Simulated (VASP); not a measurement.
# ScZn (Pm-3m) in VASP: a series of runs

The runs below take ScZn through single point, relaxation of cell and atoms, with r2SCAN.

All numbers are computed with VASP 6.6.1; they aren't measurements. Logs are shortened: lines on timing, memory, paths and dates and some standing lists are left out, and cuts for length are marked.

**1. The cell of the first run**

The structure is cubic, space group Pm-3m (No. 221). Conventional cell: a = 3.329 Å, b = 3.329 Å, c = 3.329 Å, α = 90.00°, β = 90.00°, γ = 90.00°. Sc (site symmetry m-3m) has 8 Zn at 2.88 Å and 6 Sc at 3.33 Å within 3.8 Å. Within 3.8 Å of Zn (site symmetry m-3m) lie 8 Sc at 2.88 Å and 6 Zn at 3.33 Å.

**2. Single point, r2SCAN**

POSCAR

```
ScZn
1.0
    3.3294221295      0.0000000000      0.0000000000
    0.0000000000      3.3294221295      0.0000000000
    0.0000000000      0.0000000000      3.3294221295
Sc Zn
1 1
Direct
    0.0000000000      0.0000000000      0.0000000000
    0.5000000000      0.5000000000      0.5000000000
```

INCAR.step1

```
ALGO = Normal
EDIFF = 1E-4
ENCUT = 520
GGA = PE
ISMEAR = 0
LASPH = T
LCHARG = F
LREAL = F
LWAVE = T
NBANDS = 18
NELM = 60
PREC = Accurate
SIGMA = 0.1
```

INCAR.step2

```
ALGO = Normal
EDIFF = 1E-6
ENCUT = 520
ISIF = 2
ISMEAR = 0
ISTART = 1
LASPH = T
LCHARG = T
LELF = T
LMIXTAU = T
LREAL = F
LVHAR = T
LWAVE = F
METAGGA = R2SCAN
NBANDS = 18
NELM = 60
PREC = Accurate
SIGMA = 0.1
```

KPOINTS

```
k-points
0
Gamma
  7 7 7
```

Potentials or basis: VASP PAW PBE potentials, release 64 (Sc_sv, Zn).

Started as:

```bash
> cat potpaw_PBE.64/Sc_sv/POTCAR potpaw_PBE.64/Zn/POTCAR > POTCAR
> cp INCAR.step1 INCAR
> mpirun -np 1 vasp_std > vasp.out
> cp INCAR.step2 INCAR
> mpirun -np 1 vasp_std > vasp.out
```

OUTCAR:

```text
EDIFF = 1E-6
   ENCUT = 520
   ISIF = 2
   ISMEAR = 0
   ISTART = 1
   LASPH = T
   LREAL = F
   METAGGA = R2SCAN
   NELM = 60
   PREC = Accurate

 ion  position               nearest neighbor table
   1  0.000  0.000  0.000-   2 2.88   2 2.88   2 2.88   2 2.88   2 2.88   2 2.88   2 2.88   2 2.88

   2  0.500  0.500  0.500-   1 2.88   1 2.88   1 2.88   1 2.88   1 2.88   1 2.88   1 2.88   1 2.88

  LATTYP: Found a simple cubic cell.
 ALAT       =     3.3294221295

  Lattice vectors:

 A1 = (   3.3294221295,   0.0000000000,   0.0000000000)
 A2 = (   0.0000000000,   3.3294221295,   0.0000000000)
 A3 = (   0.0000000000,   0.0000000000,   3.3294221295)

Analysis of symmetry for initial positions (statically):
=====================================================================
 Subroutine PRICEL returns:
 Original cell was already a primitive cell.

 Routine SETGRP: Setting up the symmetry group for a
 simple cubic supercell.

 Subroutine GETGRP returns: Found 48 space group operations
 (whereof 48 operations were pure point group operations)
 out of a pool of 48 trial point group operations.

The static configuration has the point symmetry O_h .

Analysis of symmetry for dynamics (positions and initial velocities):
=====================================================================
 Subroutine PRICEL returns:
 Original cell was already a primitive cell.

 Routine SETGRP: Setting up the symmetry group for a
 simple cubic supercell.

 Subroutine GETGRP returns: Found 48 space group operations
 (whereof 48 operations were pure point group operations)
 out of a pool of 48 trial point group operations.

The dynamic configuration has the point symmetry O_h .

 Subroutine INISYM returns: Found 48 space group operations
 (whereof 48 operations are pure point group operations),
 and found     1 'primitive' translations

----------------------------------------------------------------------------------------

                                     Primitive cell

  volume of cell :      36.9068

  direct lattice vectors                    reciprocal lattice vectors
     3.329422130  0.000000000  0.000000000     0.300352422  0.000000000  0.000000000
     0.000000000  3.329422130  0.000000000     0.000000000  0.300352422  0.000000000
     0.000000000  0.000000000  3.329422130     0.000000000  0.000000000  0.300352422

  length of vectors
     3.329422130  3.329422130  3.329422130     0.300352422  0.300352422  0.300352422

[... 74 lines left out ...]
   NELM   =     60;   NELMIN=  2; NELMDL=  0     # of ELM steps
   EDIFF  = 0.1E-05   stopping-criterion for ELM
   LREAL  =      F    real-space projection
   EDIFFG = 0.1E-04   stopping-criterion for IOM
   NSW    =      0    number of steps for IOM
   IBRION =     -1    ionic relax: 0-MD 1-quasi-New 2-CG
   NFREE  =      0    steps in history (QN), initial steepest desc. (CG)
   ISIF   =      2    stress and relaxation
   ISYM   =      2    0-nonsym 1-usesym 2-fastsym
   POTIM  = 0.5000    time-step for ionic-motion
   TEBEG  =    0.0;   TEEND  =   0.0 temperature during run
   PSTRESS=    0.0 pullay stress
   NELECT =      23.0000    total number of electrons
   NUPDOWN=      -1.0000    fix difference up-down
   EMIN   =  10.00;   EMAX   =-10.00  energy-range for DOS
   EFERMI =   0.00;   METHOD = LEGACY
   ISMEAR =     0;   SIGMA  =   0.10  broadening in eV -4-tet -1-fermi 0-gaus
   EFERMI_NEDOS =   21; number of points for ismear=-14 and -15
   IALGO  =     38    algorithm
   IMIX   =      4    mixing-type and parameters
     AMIX     =   0.40;   BMIX     =  1.00
     AMIX_MAG =   1.60;   BMIX_MAG =  1.00
  volume/ion in A,a.u.               =      18.45       124.53
  Fermi-wavevector in a.u.,A,eV,Ry     =   1.398348  2.642494 26.604519  1.955377
  Thomas-Fermi vector in A             =   2.521515
   LORBIT       =      0    0 simple, 1 ext, 2 COOP (PROOUT), +10 PAW based schemes
   METAGGA = R2SCAN    functional components
   LHFCALC =     F    Hartree Fock is set to
   AEXX    =    0.0000 exact exchange contribution
   IVDW    =     0    specifies the selected vdW correction
   LEPSILON=     F    determine dielectric tensor
   LRPA    =     F    only Hartree local field effects (RPA)
 non-spin polarized calculation
 Gauss-broadening in eV      SIGMA  =   0.10
  energy-cutoff  :      520.00
  volume of cell :       36.91
 maximum number of plane-waves:      1021
 NGX is ok and might be reduce to    28
   NGX = 13   NGY = 13   NGZ = 13

 number of electron      22.9999997 magnetization

 Free energy of the ion-electron system (eV)
  ---------------------------------------------------
  ext. energy  EPLUGINS =         0.00000000
  ---------------------------------------------------
  free energy    TOTEN  =       -21.11358301 eV

  energy without entropy =      -21.10628648  energy(sigma->0) =      -21.10993474

 E-fermi :   3.7934     XC(G=0): -11.7896

 val. band max:        3.7646677011   @ k =   0.1429   0.0000   0.0000
 cond. band min:       3.8134393678   @ k =   0.1429   0.1429   0.0000
 fundamental gap:      0.0487716667
 Fermi energy:         3.7934271104

 k-point     1 :       0.0000    0.0000    0.0000
  band No.  band energies     occupation
      1     -48.0428      2.00000
      2     -25.6140      2.00000
      3     -25.6140      2.00000
      4     -25.6140      2.00000
      5      -4.3870      2.00000
      6      -3.7297      2.00000
[... 397 lines left out ...]
      5      -3.6188      2.00000
      6      -3.6011      2.00000
[... 10 lines left out ...]
     17       9.4652      0.00000
     18       9.4652      0.00000

------------------------ aborting loop because EDIFF is reached ----------------------------------------

  FORCE on cell =-STRESS in cart. coord.  units (eV):
  Direction    XX          YY          ZZ          XY          YZ          ZX
  --------------------------------------------------------------------------------------
  -------------------------------------------------------------------------------------
  Total        0.0789099      0.0789099      0.0789099      0.0000000      0.0000000      0.0000000
  in kB        3.4255900      3.4255900      3.4255900      0.0000000      0.0000000      0.0000000
  external PRESSURE =       3.4255900 kB  Pullay stress =       0.0000000 kB

 VOLUME and BASIS-vectors are now :
 -----------------------------------------------------------------------------
  energy-cutoff  :      520.00
  volume of cell :       36.91
      direct lattice vectors                 reciprocal lattice vectors
     3.329422130  0.000000000  0.000000000     0.300352422  0.000000000  0.000000000
     0.000000000  3.329422130  0.000000000     0.000000000  0.300352422  0.000000000
     0.000000000  0.000000000  3.329422130     0.000000000  0.000000000  0.300352422

 POSITION                                       TOTAL-FORCE (eV/Angst)
 -----------------------------------------------------------------------------------
      0.00000      0.00000      0.00000         0.000000      0.000000      0.000000
      1.66471      1.66471      1.66471         0.000000      0.000000      0.000000
 -----------------------------------------------------------------------------------
    total drift:                                0.000000      0.000000      0.000000

  FREE ENERGIE OF THE ION-ELECTRON SYSTEM (eV)
  ---------------------------------------------------
  free  energy   TOTEN  =       -21.1135830087 eV

  energy  without entropy=      -21.1062864754  energy(sigma->0) =      -21.10993474
```

OUTCAR.step1:

```text
EDIFF = 1E-4
   ENCUT = 520
   GGA = PE
   ISMEAR = 0
   LASPH = T
[... 635 lines left out ...]
 -----------------------------------------------------------------------------------
      0.00000      0.00000      0.00000         0.000000      0.000000      0.000000
      1.66471      1.66471      1.66471         0.000000      0.000000      0.000000
 -----------------------------------------------------------------------------------
    total drift:                                0.000000      0.000000      0.000000

  FREE ENERGIE OF THE ION-ELECTRON SYSTEM (eV)
  ---------------------------------------------------
  free  energy   TOTEN  =        -8.1200003942 eV

  energy  without entropy=       -8.1106125543  energy(sigma->0) =       -8.11530647
```

OSZICAR.step1:

```text
N       E                     dE             d eps       ncg     rms          rms(c)
DAV:   1     0.153592323919E+03    0.15359E+03   -0.10616E+04   728   0.157E+03
DAV:   2    -0.333486793947E+01   -0.15693E+03   -0.15451E+03   720   0.390E+02
DAV:   3    -0.913641703524E+01   -0.58015E+01   -0.57582E+01   946   0.908E+01
DAV:   4    -0.921193080828E+01   -0.75514E-01   -0.75427E-01   920   0.945E+00
DAV:   5    -0.921405146563E+01   -0.21207E-02   -0.21206E-02   960   0.152E+00    0.687E+00
DAV:   6    -0.818812640830E+01    0.10259E+01   -0.25624E+00   932   0.207E+01    0.218E+00
DAV:   7    -0.812937661488E+01    0.58750E-01   -0.28535E-01   942   0.461E+00    0.912E-01
DAV:   8    -0.812228429897E+01    0.70923E-02   -0.26767E-02   918   0.222E+00    0.503E-01
DAV:   9    -0.812005974395E+01    0.22246E-02   -0.40795E-03   988   0.821E-01    0.684E-02
DAV:  10    -0.812000039420E+01    0.59350E-04   -0.84913E-04   932   0.312E-01
   1 F= -.81200004E+01 E0= -.81153065E+01  d E =-.938784E-02
```

It took 49 s on 1 thread of Intel Xeon 6975P-C, shared host; peak memory 0.17 GiB.

What came out:

```yaml
Free_energy: -21.1136 eV
Pressure: 0.3 GPa
```

Levels at points of the mesh, in eV from the Fermi level:
```
           k point  band 8  band 9  band 10  band 11  band 12  band 13  band 14  band 15
(0.00, 0.00, 0.00)   -7.18   -7.18    -7.18     0.18     0.18     3.15     3.15     3.15
```

Caveat: the PAW data sets were made with another functional, which shifts forces and pressure a little.

(Continued in part 2 of 2.)
